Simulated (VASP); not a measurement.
# TaRu (P4mm) in VASP: notebook

TaRu is run at these levels: PBEsol; tasks: single point.

Everything below comes from runs of VASP 6.6.1. Logs are shortened: lines on timing, memory, paths and dates and some standing lists are left out, and cuts for length are marked.

## Step 1: The cell of the first run

The structure is tetragonal, space group P4mm (No. 99). The conventional cell has a = 3.140 Å, b = 3.140 Å, c = 3.140 Å, α = 90.00°, β = 90.00°, γ = 90.00°. Within 3.4 Å of Ta (site symmetry 4mm) lie 8 Ru at 2.55 to 2.91 Å and 6 Ta at 3.14 Å. Ru (site symmetry 4mm) has 8 Ta at 2.55 to 2.91 Å and 6 Ru at 3.14 Å within 3.4 Å.

## Step 2: Single point, PBEsol (atoms displaced along a vibrational mode)

File INCAR:

```
SYSTEM = TaRu
PREC     = Accurate       ! precision mode
ENCUT    = 500            ! plane-wave cutoff, eV
EDIFF    = 1E-6           ! SCF threshold, eV
ISMEAR   = 0              ! smearing method
SIGMA    = 0.15           ! smearing width, eV
LREAL    = .False.        ! projectors in reciprocal space
LASPH    = .True.         ! aspherical terms in the spheres
NELM     = 120            ! most SCF steps
ALGO     = Normal         ! electronic algorithm
ISIF     = 2              ! what is computed and relaxed
LWAVE    = .False.        ! write WAVECAR
LCHARG   = .False.        ! write CHGCAR
GGA      = PS             ! functional
NBANDS   = 33             ! bands
GGA_COMPAT= .False.
```

File KPOINTS:

```
regular mesh
0
Gamma
  16 16 16
  0 0 0
```

File POSCAR:

```
TaRu
1.0
   -3.1398067980      0.0000000000     -3.1398067980
    0.0000000000     -3.1398067980     -3.1398067980
   -3.1398067980     -3.1398067980      0.0000000000
Ta Ru
2 2
Direct
    0.2677895860      0.2322104140      0.2322104140
    0.7677895860      0.7322104140      0.7322104140
   -0.0318490934      0.0318490934      0.0318490934
    0.4681509066      0.5318490934      0.5318490934
```

Potentials or basis: VASP PAW PBE potentials, release 64 (Ta_pv, Ru_pv).

Command:

```bash
$ cat potpaw_PBE.64/Ta_pv/POTCAR potpaw_PBE.64/Ru_pv/POTCAR > POTCAR
$ mpirun -np 1 vasp_std > vasp.out
```

OUTCAR:

```text
SYSTEM = TaRu
   PREC = Accurate
   ENCUT = 500
   EDIFF = 1E-6
   ISMEAR = 0
   LREAL = .False.
   LASPH = .True.
   NELM = 120
   ISIF = 2
   GGA = PS

 ion  position               nearest neighbor table
   1  0.268  0.232  0.232-   3 2.55   3 2.55   4 2.55   4 2.55   3 2.91   3 2.91   4 2.91   4 2.91
                             2 3.14   2 3.14   2 3.14   2 3.14   2 3.14   2 3.14
   2  0.768  0.732  0.732-   4 2.55   4 2.55   3 2.55   3 2.55   4 2.91   3 2.91   4 2.91   3 2.91
                             1 3.14   1 3.14   1 3.14   1 3.14   1 3.14   1 3.14
   3  0.968  0.032  0.032-   2 2.55   2 2.55   1 2.55   1 2.55   1 2.91   1 2.91   2 2.91   2 2.91
                             4 3.14   4 3.14   4 3.14   4 3.14   4 3.14   4 3.14
   4  0.468  0.532  0.532-   1 2.55   1 2.55   2 2.55   2 2.55   2 2.91   2 2.91   1 2.91   1 2.91
                             3 3.14   3 3.14   3 3.14   3 3.14   3 3.14   3 3.14

  LATTYP: Found a face centered cubic cell.
 ALAT       =     6.2796135960

  Lattice vectors:

 A1 = (  -3.1398067980,   0.0000000000,  -3.1398067980)
 A2 = (   0.0000000000,  -3.1398067980,  -3.1398067980)
 A3 = (  -3.1398067980,  -3.1398067980,   0.0000000000)

Analysis of symmetry for initial positions (statically):
=====================================================================
 Subroutine PRICEL returns following result:

  LATTYP: Found a simple cubic cell.
 ALAT       =     3.1398067980

  Lattice vectors:

 A1 = (   0.0000000000,   3.1398067980,   0.0000000000)
 A2 = (   0.0000000000,   0.0000000000,  -3.1398067980)
 A3 = (  -3.1398067980,   0.0000000000,   0.0000000000)

   2 primitive cells build up your supercell.

 Routine SETGRP: Setting up the symmetry group for a
 face centered cubic supercell.

 Subroutine GETGRP returns: Found  8 space group operations
 (whereof  8 operations were pure point group operations)
 out of a pool of 48 trial point group operations.

The static configuration has the point symmetry C_4v.

Analysis of symmetry for dynamics (positions and initial velocities):
=====================================================================
 Subroutine PRICEL returns following result:

  LATTYP: Found a simple cubic cell.
 ALAT       =     3.1398067980

  Lattice vectors:

 A1 = (   0.0000000000,   3.1398067980,   0.0000000000)
 A2 = (   0.0000000000,   0.0000000000,  -3.1398067980)
 A3 = (  -3.1398067980,   0.0000000000,   0.0000000000)

   2 primitive cells build up your supercell.

 Routine SETGRP: Setting up the symmetry group for a
 face centered cubic supercell.

 Subroutine GETGRP returns: Found  8 space group operations
 (whereof  8 operations were pure point group operations)
 out of a pool of 48 trial point group operations.

The dynamic configuration has the point symmetry C_4v.

 Subroutine INISYM returns: Found  8 space group operations
 (whereof  8 operations are pure point group operations),
 and found     2 'primitive' translations

----------------------------------------------------------------------------------------

                                     Primitive cell

  volume of cell :      30.9534

  direct lattice vectors                    reciprocal lattice vectors
     0.000000000  3.139806798  0.000000000     0.000000000  0.318490934  0.000000000
     0.000000000  0.000000000 -3.139806798     0.000000000  0.000000000 -0.318490934
    -3.139806798  0.000000000  0.000000000    -0.318490934  0.000000000  0.000000000

  length of vectors
     3.139806798  3.139806798  3.139806798     0.318490934  0.318490934  0.318490934

  position of ions in fractional coordinates (direct lattice)
     0.535579172  0.500000000  0.500000000
     0.936301813  0.000000000  0.000000000

  ion indices of the primitive-cell ions
   primitive index   ion index
                 1           1
                 2           3

----------------------------------------------------------------------------------------

 KPOINTS: regular mesh

Automatic generation of k-mesh.
 Grid dimensions read from file:
 generate k-points for:   16   16   16

 Generating k-lattice:

  Cartesian coordinates                     Fractional coordinates (reciprocal lattice)
    -0.009952842  0.009952842 -0.009952842     0.062500000  0.000000000  0.000000000
     0.009952842 -0.009952842 -0.009952842     0.000000000  0.062500000  0.000000000
    -0.009952842 -0.009952842  0.009952842     0.000000000  0.000000000  0.062500000

  Length of vectors
     0.017238827  0.017238827  0.017238827

  Shift w.r.t. Gamma in fractional coordinates (k-lattice)
     0.000000000  0.000000000  0.000000000

 Subroutine IBZKPT returns following result:
 ===========================================

 Found    349 irreducible k-points:

 Following reciprocal coordinates:
            Coordinates               Weight
  0.000000  0.000000  0.000000      1.000000
  0.062500  0.000000  0.000000      8.000000
  0.125000  0.000000  0.000000      8.000000
  0.187500  0.000000  0.000000      8.000000
  0.250000  0.000000  0.000000      8.000000
  0.312500  0.000000  0.000000      8.000000
[... 16 lines left out ...]
  0.000000  0.437500  0.062500      8.000000
  0.500000  0.062500  0.000000     16.000000
 [... further k-points ...]
   k-points           NKPTS =    349   k-points in BZ     NKDIM =    349   number of bands    NBANDS=     33
   number of dos      NEDOS =    301   number of ions     NIONS =      4
   total plane-waves  NPLWV =  32768
   dimension x,y,z NGX =    32 NGY =   32 NGZ =   32
   dimension x,y,z NGXF=    64 NGYF=   64 NGZF=   64
   ions per type =               2   2
   NGX,Y,Z   is equivalent  to a cutoff of  11.98, 11.98, 11.98 a.u.
   NGXF,Y,Z  is equivalent  to a cutoff of  23.96, 23.96, 23.96 a.u.
 SYSTEM =  TaRu
   PREC   = accura    normal or accurate (medium, high low for compatibility)
   ISTART =      0    job   : 0-new  1-cont  2-samecut
   ICHARG =      2    charge: 1-file 2-atom 10-const
   ISPIN  =      1    spin polarized calculation?
   LNONCOLLINEAR =      F non collinear calculations
   LSORBIT =      F    spin-orbit coupling
   LASPH  =      T    aspherical Exc in radial PAW
   ENCUT  =  500.0 eV  36.75 Ry    6.06 a.u.   8.10  8.10  8.10*2*pi/ulx,y,z
   NELM   =    120;   NELMIN=  2; NELMDL= -5     # of ELM steps
   EDIFF  = 0.1E-05   stopping-criterion for ELM
   LREAL  =      F    real-space projection
   EDIFFG = 0.1E-04   stopping-criterion for IOM
   NSW    =      0    number of steps for IOM
   IBRION =     -1    ionic relax: 0-MD 1-quasi-New 2-CG
   NFREE  =      0    steps in history (QN), initial steepest desc. (CG)
   ISIF   =      2    stress and relaxation
   ISYM   =      2    0-nonsym 1-usesym 2-fastsym
   POTIM  = 0.5000    time-step for ionic-motion
   TEBEG  =    0.0;   TEEND  =   0.0 temperature during run
   PSTRESS=    0.0 pullay stress
   NELECT =      50.0000    total number of electrons
   NUPDOWN=      -1.0000    fix difference up-down
   EMIN   =  10.00;   EMAX   =-10.00  energy-range for DOS
   EFERMI =   0.00;   METHOD = LEGACY
   ISMEAR =     0;   SIGMA  =   0.15  broadening in eV -4-tet -1-fermi 0-gaus
   EFERMI_NEDOS =   21; number of points for ismear=-14 and -15
   IALGO  =     38    algorithm
   IMIX   =      4    mixing-type and parameters
     AMIX     =   0.40;   BMIX     =  1.00
     AMIX_MAG =   1.60;   BMIX_MAG =  1.00
  volume/ion in A,a.u.               =      15.48       104.44
  Fermi-wavevector in a.u.,A,eV,Ry     =   1.524586  2.881050 31.624869  2.324362
  Thomas-Fermi vector in A             =   2.632873
   LORBIT       =      0    0 simple, 1 ext, 2 COOP (PROOUT), +10 PAW based schemes
   GGA     = PS    functional components
   LHFCALC =     F    Hartree Fock is set to
   AEXX    =    0.0000 exact exchange contribution
   IVDW    =     0    specifies the selected vdW correction
   LEPSILON=     F    determine dielectric tensor
   LRPA    =     F    only Hartree local field effects (RPA)
 non-spin polarized calculation
 Gauss-broadening in eV      SIGMA  =   0.15
  energy-cutoff  :      500.00
  volume of cell :       61.91
 maximum number of plane-waves:      1592
   NGX = 17   NGY = 17   NGZ = 17

 number of electron      50.0000003 magnetization

 Free energy of the ion-electron system (eV)
  ---------------------------------------------------
  ext. energy  EPLUGINS =         0.00000000
  ---------------------------------------------------
  free energy    TOTEN  =       -45.93812877 eV

  energy without entropy =      -45.88128254  energy(sigma->0) =      -45.90970566

 E-fermi :   9.5813     XC(G=0): -13.4783

 val. band max:        9.5808406326   @ k =   0.0000  -0.2500   0.1250
 cond. band min:       9.5821215266   @ k =  -0.2500   0.3750   0.1250
 fundamental gap:      0.0012808940
 Fermi energy:         9.5812563333

 k-point     1 :       0.0000    0.0000    0.0000
  band No.  band energies     occupation
      1     -33.6611      2.00000
      2     -33.6611      2.00000
      3     -33.5648      2.00000
      4     -33.5621      2.00000
      5     -33.5621      2.00000
      6     -33.4740      2.00000
[... 25 lines left out ...]
     32      14.1902      0.00000
     33      14.3482      0.00000

 k-point     2 :       0.0625    0.0000    0.0000
  band No.  band energies     occupation
      1     -33.6605      2.00000
      2     -33.6603      2.00000
      3     -33.5644      2.00000
      4     -33.5632      2.00000
      5     -33.5622      2.00000
      6     -33.4748      2.00000
[... 25 lines left out ...]
     32      14.0864      0.00000
     33      14.1732      0.00000

 k-point     3 :       0.1250    0.0000    0.0000
  band No.  band energies     occupation
      1     -33.6583      2.00000
      2     -33.6579      2.00000
      3     -33.5663      2.00000
      4     -33.5629      2.00000
      5     -33.5628      2.00000
      6     -33.4774      2.00000
[... 25 lines left out ...]
     32      13.8040      0.00000
     33      13.9036      0.00000

 k-point     4 :       0.1875    0.0000    0.0000
  band No.  band energies     occupation
      1     -33.6541      2.00000
      2     -33.6538      2.00000
      3     -33.5713      2.00000
      4     -33.5643      2.00000
      5     -33.5602      2.00000
      6     -33.4817      2.00000
[... 673 lines left out ...]
     32      12.3644      0.00000
     33      12.7045      0.00000

 k-point    23 :       0.0000    0.4375    0.0625
  band No.  band energies     occupation
      1     -33.6388      2.00000
      2     -33.6289      2.00000
      3     -33.5905      2.00000
      4     -33.5806      2.00000
      5     -33.5287      2.00000
      6     -33.5192      2.00000
[... 25 lines left out ...]
     32      12.3024      0.00000
     33      13.2257      0.00000

 k-point    24 :       0.5000    0.0625    0.0000
  band No.  band energies     occupation
      1     -33.6255      2.00000
      2     -33.6225      2.00000
      3     -33.5939      2.00000
      4     -33.5920      2.00000
      5     -33.5382      2.00000
      6     -33.5131      2.00000
[... 25 lines left out ...]
     32      12.1965      0.00000
     33      12.7668      0.00000

 [... further k-points ...]
[... 5 lines left out ...]
  --------------------------------------------------------------------------------------
  -------------------------------------------------------------------------------------
  Total        4.3676038      0.4226348      4.3676038      0.0000000      0.0000000      0.0000000
  in kB      113.0355472     10.9379790    113.0355472      0.0000000      0.0000000      0.0000000
  external PRESSURE =      79.0030245 kB  Pullay stress =       0.0000000 kB

 VOLUME and BASIS-vectors are now :
 -----------------------------------------------------------------------------
  energy-cutoff  :      500.00
  volume of cell :       61.91
      direct lattice vectors                 reciprocal lattice vectors
    -3.139806798  0.000000000 -3.139806798    -0.159245467  0.159245467 -0.159245467
     0.000000000 -3.139806798 -3.139806798     0.159245467 -0.159245467 -0.159245467
    -3.139806798 -3.139806798  0.000000000    -0.159245467 -0.159245467  0.159245467

 POSITION                                       TOTAL-FORCE (eV/Angst)
 -----------------------------------------------------------------------------------
     -1.56990     -1.45819     -1.56990         0.000000     -1.888992      0.000000
     -4.70971     -4.59800     -4.70971         0.000000     -1.888992      0.000000
     -3.13981     -0.20000     -3.13981         0.000000      1.888992      0.000000
     -3.13981     -3.33981     -3.13981         0.000000      1.888992      0.000000
 -----------------------------------------------------------------------------------
    total drift:                               -0.000001      0.001106     -0.000001

  FREE ENERGIE OF THE ION-ELECTRON SYSTEM (eV)
  ---------------------------------------------------
  free  energy   TOTEN  =       -45.9381287682 eV

  energy  without entropy=      -45.8812825423  energy(sigma->0) =      -45.90970566
```

It took 4.3 min on 1 thread of Oxide Virtual Turin-like, shared host; peak memory 0.59 GiB.

What came out:

| Property | Result |
| --- | --- |
| Free energy | -45.9381 eV |
| Pressure | 7.9 GPa |
| Largest force | 1.889 eV/Å |
| Band gap on the k mesh | zero (bands 25 and 26 overlap by 1.10 eV) |

Forces on the atoms (eV/Å):
```
Ta   0.000 -1.889  0.000
Ta   0.000 -1.889  0.000
Ru   0.000  1.889  0.000
Ru   0.000  1.889  0.000
```

Levels at points of the mesh, in eV from the Fermi level:
```tsv
k point	band 21	band 22	band 23	band 24	band 25	band 26	band 27	band 28	band 29	band 30
(0.00, 0.00, 0.00)	-2.62	-2.62	-2.13	-2.13	-0.29	-0.23	0.26	1.49	3.86	3.86
(0.50, 0.00, 0.00)	-3.37	-3.37	-3.18	-3.18	0.62	0.62	0.93	0.93	2.29	2.29
(0.50, 0.50, 0.00)	-2.71	-2.09	-0.56	-0.53	-0.09	0.26	0.79	1.05	1.13	1.55
(0.00, 0.50, 0.50)	-2.35	-2.02	-1.37	-0.37	-0.18	0.16	0.16	0.60	0.78	0.78
```

Caveat: the cell differs from its parent crystal (atoms displaced along a vibrational mode); the stress differs along the axes, from 1 to 11 GPa; the PAW data sets were made with another functional, which shifts forces and pressure a little; spin-orbit coupling is left out, which moves the levels of the heavy elements.

## Step 3: Single point, PBEsol (atoms displaced along a vibrational mode)

File INCAR:

```
  ALGO = Normal
  EDIFF = 1E-6
  ENCUT = 500
  GGA = PS
  GGA_COMPAT = F
  ISIF = 2
  ISMEAR = 0
  LASPH = T
  LCHARG = T
  LELF = T
  LREAL = F
  LVHAR = T
  LWAVE = F
  NBANDS = 33
  NELM = 120
  PREC = Accurate
  SIGMA = 0.15
```

File KPOINTS:

```
k-points
0
Gamma
  16 16 16
```

File POSCAR:

```
TaRu
1.0
   -3.1398067980      0.0000000000     -3.1398067980
    0.0000000000     -3.1398067980     -3.1398067980
   -3.1398067980     -3.1398067980      0.0000000000
Ta Ru
2 2
Direct
    0.2366578105      0.2633421895      0.2633421895
    0.7366578105      0.7633421895      0.7633421895
    0.0238868201     -0.0238868201     -0.0238868201
    0.5238868201      0.4761131799      0.4761131799
```

Potentials or basis: VASP PAW PBE potentials, release 64 (Ta_pv, Ru_pv).

Command:

```bash
$ cat potpaw_PBE.64/Ta_pv/POTCAR potpaw_PBE.64/Ru_pv/POTCAR > POTCAR
$ mpirun -np 1 vasp_std > vasp.out
```

OUTCAR:

```text
EDIFF = 1E-6
   ENCUT = 500
   GGA = PS
   ISIF = 2
   ISMEAR = 0
   LASPH = T
   LREAL = F
   NELM = 120
   PREC = Accurate

 ion  position               nearest neighbor table
   1  0.237  0.263  0.263-   4 2.59   3 2.59   3 2.59   4 2.59   3 2.86   4 2.86   4 2.86   3 2.86
                             2 3.14   2 3.14   2 3.14   2 3.14   2 3.14   2 3.14
   2  0.737  0.763  0.763-   3 2.59   4 2.59   4 2.59   3 2.59   4 2.86   3 2.86   3 2.86   4 2.86
                             1 3.14   1 3.14   1 3.14   1 3.14   1 3.14   1 3.14
   3  0.024  0.976  0.976-   2 2.59   2 2.59   1 2.59   1 2.59   2 2.86   2 2.86   1 2.86   1 2.86
                             4 3.14   4 3.14   4 3.14   4 3.14   4 3.14   4 3.14
   4  0.524  0.476  0.476-   1 2.59   1 2.59   2 2.59   2 2.59   2 2.86   1 2.86   1 2.86   2 2.86
                             3 3.14   3 3.14   3 3.14   3 3.14   3 3.14   3 3.14

  LATTYP: Found a face centered cubic cell.
 ALAT       =     6.2796135960

  Lattice vectors:

 A1 = (  -3.1398067980,   0.0000000000,  -3.1398067980)
 A2 = (   0.0000000000,  -3.1398067980,  -3.1398067980)
 A3 = (  -3.1398067980,  -3.1398067980,   0.0000000000)

Analysis of symmetry for initial positions (statically):
[... 194 lines left out ...]

 val. band max:        9.6423110224   @ k =  -0.1250   0.0625   0.0000
 cond. band min:       9.6441495139   @ k =   0.0625  -0.3125   0.3125
 fundamental gap:      0.0018384915
 Fermi energy:         9.6425761424

 k-point     1 :       0.0000    0.0000    0.0000
  band No.  band energies     occupation
      1     -33.6235      2.00000
      2     -33.6235      2.00000
      3     -33.5618      2.00000
      4     -33.5296      2.00000
      5     -33.5296      2.00000
      6     -33.4725      2.00000
[... 853 lines left out ...]
     32      12.1509      0.00000
     33      12.5540      0.00000

 [... further k-points ...]

------------------------ aborting loop because EDIFF is reached ----------------------------------------

  FORCE on cell =-STRESS in cart. coord.  units (eV):
  Direction    XX          YY          ZZ          XY          YZ          ZX
  --------------------------------------------------------------------------------------
  -------------------------------------------------------------------------------------
  Total        2.4374537      0.3641291      2.4374537      0.0000000     -0.0000000      0.0000000
  in kB       63.0823972      9.4238236     63.0823972      0.0000000     -0.0000000      0.0000000
  external PRESSURE =      45.1962060 kB  Pullay stress =       0.0000000 kB

 VOLUME and BASIS-vectors are now :
 -----------------------------------------------------------------------------
  energy-cutoff  :      500.00
  volume of cell :       61.91
      direct lattice vectors                 reciprocal lattice vectors
    -3.139806798  0.000000000 -3.139806798    -0.159245467  0.159245467 -0.159245467
     0.000000000 -3.139806798 -3.139806798     0.159245467 -0.159245467 -0.159245467
    -3.139806798 -3.139806798  0.000000000    -0.159245467 -0.159245467  0.159245467

 POSITION                                       TOTAL-FORCE (eV/Angst)
 -----------------------------------------------------------------------------------
     -1.56990     -1.65369     -1.56990         0.000000      1.366363      0.000000
     -4.70971     -4.79349     -4.70971         0.000000      1.366363      0.000000
     -3.13981     -6.12961     -3.13981         0.000000     -1.366363      0.000000
     -3.13981     -2.98981     -3.13981         0.000000     -1.366363      0.000000
 -----------------------------------------------------------------------------------
    total drift:                                0.000000      0.000405      0.000000

  FREE ENERGIE OF THE ION-ELECTRON SYSTEM (eV)
  ---------------------------------------------------
  free  energy   TOTEN  =       -46.1926571236 eV

  energy  without entropy=      -46.1318475044  energy(sigma->0) =      -46.16225231
```

Run time: 11 min. Hardware: 1 thread of Oxide Virtual Turin-like, shared host; peak memory 0.58 GiB.

What came out:

```
Free energy            : -46.1927 eV
Pressure               : 4.5 GPa
Largest force          : 1.366 eV/Å
Band gap on the k mesh : zero (bands 25 and 26 overlap by 1.18 eV)
```

Forces on the atoms (eV/Å):
```
Ta   0.000  1.366  0.000
Ta   0.000  1.366  0.000
Ru   0.000 -1.366  0.000
Ru   0.000 -1.366  0.000
```

Stress tensor (GPa, compression positive):
```
6.31 0.00 0.00
0.00 0.94 0.00
0.00 0.00 6.31
```

Caveat: the cell differs from its parent crystal (atoms displaced along a vibrational mode); the stress differs along the axes, from 1 to 6 GPa; the PAW data sets were made with another functional, which shifts forces and pressure a little; spin-orbit coupling is left out, which moves the levels of the heavy elements.
